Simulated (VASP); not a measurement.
## RbCl: NMR shieldings

What are the shielding tensors of RbCl? The cell is of the CsCl type, one of the forms listed for this formula. The start is a cell from a database of measured crystal structures.

Program: VASP 6.6.1. Level of theory: LDA; plane waves and PAW (Rb_sv, Cl), in the first sound run; inputs show where later runs differ. Results are calculated unless marked as measured.

Report form: the programs' logs are mostly left out.

## 1. The structure

It takes space group Pm-3m (No. 221, cubic). The conventional cell has a = 3.740 Å, b = 3.740 Å, c = 3.740 Å, α = 90.00°, β = 90.00°, γ = 90.00°. Nearest to Rb lie 8 Cl at 3.24 Å. Nearest to Cl lie 8 Rb at 3.24 Å. Farther neighbours and most contacts between anions are not listed.

Coordinates:

```xyz
2
Lattice="3.7400 0.0000 0.0000 0.0000 3.7400 0.0000 0.0000 0.0000 3.7400" Properties=species:S:1:pos:R:3 pbc="T T T"
Rb    0.0000    0.0000    0.0000
Cl    1.8700    1.8700    1.8700
```

## 2. Ground state

A ground-state run shows first whether the cell has a gap, which the response steps need; its size sets how fine their mesh has to be.

INCAR reads:

```
SYSTEM = RbCl
PREC = Accurate
ENCUT = 400
EDIFF = 1E-07
NELM = 100
ISMEAR = 0
SIGMA = 0.01
LREAL = .FALSE.
ALGO = Normal
GGA = CA
NBANDS = 14
LORBIT = 11
LWAVE = .FALSE.
LCHARG = .FALSE.
KPAR = 4
```

POSCAR reads:

```
RbCl
1.0
    3.7400000000      0.0000000000      0.0000000000
    0.0000000000      3.7400000000      0.0000000000
    0.0000000000      0.0000000000      3.7400000000
Rb Cl
1 1
Direct
    0.0000000000      0.0000000000      0.0000000000
    0.5000000000      0.5000000000      0.5000000000
```

KPOINTS reads:

```
Automatic mesh
0
Gamma
5 5 5
0 0 0
```

PAW data sets: Rb_sv and Cl (PBE family, release 64).

Started as:

```
$ mpirun -np 4 vasp_std
```

Run time: 2.6 s. Hardware: 4 MPI ranks of AMD EPYC 7R43, shared host; peak memory 0.35 GiB.

The gap is read on the k-mesh alone, so it is an upper bound where the band edges lie off the mesh. The PAW data sets were made with PBE, though LDA sets exist; this is a small mismatch.

A gap read on the k-mesh alone can miss the band edges.

This step gave:

- free energy (TOTEN): -7.323 eV
- Fermi energy: -0.1196 eV
- pressure: 1.197 GPa
- gap on the k-mesh: 5.374 eV
- least direct gap on the k-mesh: 5.381 eV

The cell has a gap of 5.37 eV on this mesh. Spin-orbit coupling is left out, which can shift or reorder these edges.

## 3. Shielding tensors

This step: chemical shifts by linear response (GIPAW), LDA; plane waves and PAW (Rb_sv, Cl) (VASP 6.6.1).

LCHIMAG computes the induced currents by linear response. It needs tightly converged orbitals and a cutoff well above the default; LEFG adds the field gradients at no cost.

INCAR reads:

```
SYSTEM = RbCl
PREC = Accurate
ENCUT = 370
EDIFF = 1E-09
NELM = 100
ISMEAR = 0
SIGMA = 0.01
LREAL = .FALSE.
ALGO = Normal
GGA = CA
NBANDS = 14
LWAVE = .FALSE.
LCHARG = .FALSE.
KPAR = 4
LCHIMAG = .TRUE.
LEFG = .TRUE.
DQ = 0.001
ICHIBARE = 1
LNMR_SYM_RED = .TRUE.
```

POSCAR is that of step 2.

KPOINTS reads:

```
Automatic mesh
0
Gamma
6 6 6
0 0 0
```

Potentials, in the order of the species: Rb_sv and Cl (LDA family, release 64).

Started as:

```
$ mpirun -np 4 vasp_std
```

Wall time 63 s (4 MPI ranks); peak memory 0.55 GiB.

Numbers from this step:

* free energy (TOTEN): -7.257 eV
* Fermi energy: -0.088 eV
* pressure: 1.164 GPa
* gap on the k-mesh: 5.316 eV
* least direct gap on the k-mesh: 5.377 eV

Valence and core; the G = 0 term is that of a spherical sample. NMR shielding, by row:

| atom | isotropic shielding (ppm) | span (ppm) | skew | isotropic shielding without the G = 0 term (ppm) |
| --- | --- | --- | --- | --- |
| Rb1 | 2933 | 0 | - | 2920 |
| Cl2 | 751.5 | 0 | - | 738.7 |

Electric field gradients, by row:

| atom | Vxx (V/Å²) | Vyy (V/Å²) | Vzz (V/Å²) | asymmetry |
| --- | --- | --- | --- | --- |
| Rb1 | 0 | 0 | 0 | - |
| Cl2 | 0 | 0 | 0 | - |

## 4. Summary of results

* Rb, isotropic shielding: 2933.1 ppm
* Cl, isotropic shielding: 751.5 ppm

In words: At LDA the isotropic shieldings are Rb 2933.1 ppm; Cl 751.5 ppm. In the first run all tensors are isotropic to 0.5 ppm, as the cubic site symmetry asks. In the undistorted cell the field gradients vanish by symmetry; what its table shows is numerical noise. Shifts were not obtained, since a shift is the shielding of a reference compound, computed alike, less these values. The G = 0 term is the part set by the sample's shape, taken here for a sphere. Spin-orbit effects on the shifts of and near heavy atoms are left out. No finer mesh was run. The cell is of the CsCl type, one of the forms listed for this formula.

[Lines on the potential files, build, host, timing and source positions are cut from VASP's logs without a mark.]

[Logs are printed without paths, hosts, clocks, repeated set-up lines and the standing remarks that a program may print on its own settings, such as how far it seeks lower states.]

[Hosts, paths, dates, database ids (printed as entryN), source tags and the programs' standing remarks are cut or masked in the printed files.]
